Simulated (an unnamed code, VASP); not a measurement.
# MgO: VASP beside the unnamed code, part 2 of 2

One calculation is typed for both programs; each brings its own data sets and cutoff. How far apart do they land?

VASP 6.6.1 and the unnamed code.

So far: The structure; the unnamed code: band structure, HSE06.

## (3) VASP: band structure, HSE06

Level of this step: HSE06; plane waves and PAW (Mg, O) (VASP).

The same cell, functional, mesh and smearing now go to VASP, with its own data sets and cutoff.

Lines of VASP's logs that name or quote its potential files are left out.

INCAR

```
SYSTEM = MgO
PREC = Accurate
ENCUT = 460
EDIFF = 1E-06
NELM = 100
ISMEAR = 0
SIGMA = 0.03
LREAL = .FALSE.
ALGO = Normal
LHFCALC = .TRUE.
AEXX = 0.25
GGA = PE
HFSCREEN = 0.2
LASPH = .TRUE.
NBANDS = 10
PRECFOCK = Fast
LORBIT = 11
LWAVE = .FALSE.
LCHARG = .FALSE.
KPAR = 4
```

POSCAR

```
MgO
1.0
    0.0000000000      2.1052050000      2.1052050000
    2.1052050000      0.0000000000      2.1052050000
    2.1052050000      2.1052050000      0.0000000000
Mg O
1 1
Direct
    0.0000000000      0.0000000000      0.0000000000
    0.5000000000      0.5000000000      0.5000000000
```

KPOINTS

```
Automatic mesh
0
Gamma
6 6 6
0 0 0
```

KPOINTS_OPT

```
Line mode
10
Line-mode
Reciprocal
  0.00000000   0.00000000   0.00000000 GAMMA
  0.50000000   0.00000000   0.50000000 X

  0.50000000   0.00000000   0.50000000 X
  0.50000000   0.25000000   0.75000000 W

  0.50000000   0.25000000   0.75000000 W
  0.37500000   0.37500000   0.75000000 K

  0.37500000   0.37500000   0.75000000 K
  0.00000000   0.00000000   0.00000000 GAMMA

  0.00000000   0.00000000   0.00000000 GAMMA
  0.50000000   0.50000000   0.50000000 L

  0.50000000   0.50000000   0.50000000 L
  0.62500000   0.25000000   0.62500000 U

  0.62500000   0.25000000   0.62500000 U
  0.50000000   0.25000000   0.75000000 W

  0.50000000   0.25000000   0.75000000 W
  0.50000000   0.50000000   0.50000000 L

  0.50000000   0.50000000   0.50000000 L
  0.37500000   0.37500000   0.75000000 K

  0.62500000   0.25000000   0.62500000 U
  0.50000000   0.00000000   0.50000000 X
```

Potentials, in the order of the species: Mg and O (PBE family, release 64).

On the command line:

```bash
> mpirun -np 4 vasp_std
```

Numbers of over 12 decimals in the logs are rounded to 6 here.

Log:

```text
[banner, memory and clock lines left out]
running    4 mpi-ranks, on    1 nodes
 distrk:  each k-point on    1 cores,    4 groups
 distr:  one band on    1 cores,    1 groups

 POSCAR found type information on POSCAR MgO
 POSCAR found :  2 types and       2 ions
 LDA part: xc-table for (Slater+PW92), standard interpolation
 found WAVECAR, reading the header
 POSCAR, INCAR and KPOINTS ok, starting setup
 FFT: planning ... GRIDC
 FFT: planning ... GRID_SOFT
 FFT: planning ... GRID
 reading WAVECAR
 the WAVECAR file was read successfully
 initial charge from wavefunction
 entering main loop
       N       E                     dE             d eps       ncg     rms          rms(c)
DAV:   1    -0.142489407241E+02   -0.14249E+02   -0.90791E-01   320   0.649E+00    0.722E-01
DAV:   2    -0.142378887972E+02    0.11052E-01   -0.29833E-02   334   0.151E+00    0.322E-01
DAV:   3    -0.142365833042E+02    0.13055E-02   -0.13893E-02   324   0.704E-01    0.225E-01
DAV:   4    -0.142363802249E+02    0.20308E-03   -0.21368E-04   332   0.115E-01    0.140E-01
DAV:   5    -0.142361784119E+02    0.20181E-03   -0.21290E-04   320   0.135E-01    0.693E-02
DAV:   6    -0.142361312083E+02    0.47204E-04   -0.30664E-05   322   0.589E-02    0.376E-02
DAV:   7    -0.142361124600E+02    0.18748E-04   -0.63996E-06   330   0.232E-02    0.225E-02
DAV:   8    -0.142361063859E+02    0.60740E-05   -0.31831E-06   320   0.153E-02    0.137E-02
DAV:   9    -0.142361044839E+02    0.19020E-05   -0.75720E-07   160   0.970E-03    0.819E-03
DAV:  10    -0.142361038797E+02    0.60421E-06   -0.26519E-07   160   0.649E-03
   1 F= -.14236104E+02 E0= -.14236104E+02  d E =-.100607E-28
 Start KPOINTS_OPT (optional k-point list driver)
k-point batch [1-16\100]
       N       E                     dE             ncg
DAV:   1     0.289084942065E+02   -0.41998E+04      360
DAV:   2    -0.473005946679E+03   -0.50191E+03      366
DAV:   3    -0.489836356543E+03   -0.16830E+02      384
DAV:   4    -0.489971410119E+03   -0.13505E+00      378
DAV:   5    -0.489971688804E+03   -0.27869E-03      372
DAV:   6    -0.489971689738E+03   -0.93425E-06      372
[...]
k-point batch [97-100\100]
       N       E                     dE             ncg
DAV:   1     0.464829751157E+04   -0.14531E+04       88
DAV:   2     0.453074561700E+04   -0.11755E+03       88
DAV:   3     0.452732234412E+04   -0.34233E+01       90
DAV:   4     0.452730021987E+04   -0.22124E-01      104
DAV:   5     0.452730017876E+04   -0.41109E-04       96
DAV:   6     0.452730017862E+04   -0.14315E-06       96
```

From OUTCAR (step 3):

```text
ion  position               nearest neighbor table
   1  0.000  0.000  0.000-   2 2.11   2 2.11   2 2.11   2 2.11   2 2.11   2 2.11
   2  0.500  0.500  0.500-   1 2.11   1 2.11   1 2.11   1 2.11   1 2.11   1 2.11

  LATTYP: Found a face centered cubic cell.
 ALAT       =     4.2104100000

 Subroutine GETGRP returns: Found 48 space group operations
 (whereof 48 operations were pure point group operations)

The static configuration has the point symmetry O_h .

 Found     16 irreducible k-points:

   k-points           NKPTS =     16   k-points in BZ     NKDIM =    216   number of bands    NBANDS=     10

   dimension x,y,z NGX =    24 NGY =   24 NGZ =   24
   dimension x,y,z NGXF=    48 NGYF=   48 NGZF=   48

   ENCUT  =  460.0 eV  33.81 Ry    5.81 a.u.   5.21  5.21  5.21*2*pi/ulx,y,z

   NELECT =       8.0000    total number of electrons

 k-points in reciprocal lattice and weights: Automatic mesh
   0.00000000  0.00000000  0.00000000       0.005
   0.16666667  0.00000000  0.00000000       0.037
   0.33333333  0.00000000  0.00000000       0.037
   0.50000000  0.00000000  0.00000000       0.019
   0.16666667  0.16666667  0.00000000       0.028
   0.33333333  0.16666667  0.00000000       0.111
   0.50000000  0.16666667  0.00000000       0.111
  -0.33333333  0.16666667  0.00000000       0.111
  -0.16666667  0.16666667  0.00000000       0.056
[...]
-0.33333333  0.33333333  0.16666667       0.111
  -0.33333333  0.50000000  0.16666667       0.056

  exchange ACFDT corr.  =         0.00000000  see jH, gK, PRB 81, 115126

 average (electrostatic) potential at core
       1 -30.7591       2 -63.4145

 E-fermi :   2.1638

 k-point     1 :       0.0000    0.0000    0.0000
  band No.  band energies     occupation
      1     -16.8948      2.00000
      2       1.9345      2.00000
      3       1.9345      2.00000
      4       1.9345      2.00000
      5       8.4109      0.00000
      6      19.7207      0.00000
      7      19.7207      0.00000
      8      19.7207      0.00000
      9      23.6498      0.00000
    ...

 k-point     2 :       0.1667    0.0000    0.0000
  band No.  band energies     occupation
      1     -16.5970      2.00000
      2       0.3680      2.00000
      3       1.7444      2.00000
      4       1.7444      2.00000
      5       9.8777      0.00000
      6      17.3684      0.00000
      7      20.3306      0.00000
      8      20.3306      0.00000
      9      24.3014      0.00000
    ...

 k-point     3 :       0.3333    0.0000    0.0000
  band No.  band energies     occupation
      1     -15.9288      2.00000
      2      -1.9728      2.00000
      3       1.3879      2.00000
      4       1.3879      2.00000
      5      11.4446      0.00000
      6      16.3839      0.00000
      7      20.5647      0.00000
      8      20.5647      0.00000
      9      25.0665      0.00000
    ...

  energy-cutoff  :      460.00
  volume of cell :       18.66
      direct lattice vectors                 reciprocal lattice vectors
     0.000000000  2.105205000  2.105205000    -0.237506561  0.237506561  0.237506561
     2.105205000  0.000000000  2.105205000     0.237506561 -0.237506561  0.237506561
     2.105205000  2.105205000  0.000000000     0.237506561  0.237506561 -0.237506561

 POSITION                                       TOTAL-FORCE (eV/Angst)
 -----------------------------------------------------------------------------------
      0.00000      0.00000      0.00000         0.000000      0.000000      0.000000
      2.10521      2.10521      2.10521        -0.000000     -0.000000     -0.000000
 -----------------------------------------------------------------------------------
    total drift:                               -0.000588     -0.000774     -0.000790

  FREE ENERGIE OF THE ION-ELECTRON SYSTEM (eV)
  ---------------------------------------------------
  free  energy   TOTEN  =       -14.2361038797 eV

  energy  without entropy=      -14.2361038797  energy(sigma->0) =      -14.23610388

 total charge
# of ion       s       p       d       tot
------------------------------------------
    1        0.144   0.178   0.078   0.400
    2        1.553   3.587   0.000   5.141
--------------------------------------------------
tot          1.698   3.765   0.078   5.540

[... 3 further parts left out ...]
```

## (4) Side by side

Known differences besides the PAW data sets themselves: exact exchange at q = 0 is treated differently, which shows on coarse meshes; VASP keeps PBE cores, the unnamed code makes them for the functional; the data sets hold 16 valence electrons in the unnamed code (default PAW (the set named soft_2) files) and 8 in VASP; the cutoff is 420 eV in the unnamed code and 460 eV in VASP; VASP takes a coarser grid for exact exchange (PRECFOCK = Fast). Total energies have different zeros and are not compared.

Compared:

```
                     quantity  unnamed  VASP  difference
gap over the path points (eV)   6.519  6.476      +0.043
```

Levels at points of the path, from each program's valence-band top (eV; 3 filled, then empty):

```
k (reciprocal lattice)                        unnamed                           VASP
     0.000 0.000 0.000      0.00 0.00 0.00 6.52 17.82      0.00 0.00 0.00 6.48 17.79
     0.500 0.000 0.500  -4.36 -1.46 -1.46 10.90 11.97  -4.39 -1.47 -1.47 10.88 11.89
     0.500 0.222 0.722  -3.38 -2.90 -1.88 13.31 14.07  -3.41 -2.92 -1.89 13.30 14.06
     0.403 0.347 0.750  -3.69 -2.88 -1.31 12.12 13.93  -3.72 -2.89 -1.32 12.09 13.86
     0.125 0.125 0.250   -1.94 -0.56 -0.20 8.59 14.85   -1.95 -0.57 -0.20 8.55 14.84
     0.278 0.278 0.278   -3.19 -0.43 -0.43 9.21 14.48   -3.20 -0.43 -0.43 9.18 14.47
     0.556 0.389 0.556  -4.52 -1.65 -0.88 10.94 14.62  -4.54 -1.66 -0.89 10.91 14.60
     0.583 0.250 0.667  -3.66 -2.87 -1.40 12.28 13.97  -3.69 -2.89 -1.41 12.25 13.90
     0.500 0.306 0.694  -3.52 -2.91 -1.59 13.13 13.89  -3.54 -2.93 -1.60 13.11 13.87
     0.486 0.486 0.528   -4.90 -0.78 -0.72 9.82 14.91   -4.91 -0.79 -0.73 9.79 14.89
```

Among the levels compared (up to four filled and three empty ones at each point), filled levels agree within 34 meV and empty ones within 87 meV.

## (5) Summary of results

- difference in gap over the path points (band structure, HSE06): 0.043 eV

The difference in gap over the path points is 0.043 eV (band structure, HSE06), within the 0.08 eV picked in this series as the mark of a large difference. Differences of this kind measure data sets and numerical settings, not the functional's error against experiment.

[Lines on the potential files, build, host, timing and source positions are cut from VASP's logs without a mark.]

[Logs are printed without paths, hosts, clocks, repeated set-up lines and the standing remarks that a program may print on its own settings, such as how far it seeks lower states.]

[Hosts, paths, dates, database ids (printed as entryN), source tags and the programs' standing remarks are cut or masked in the printed files.]
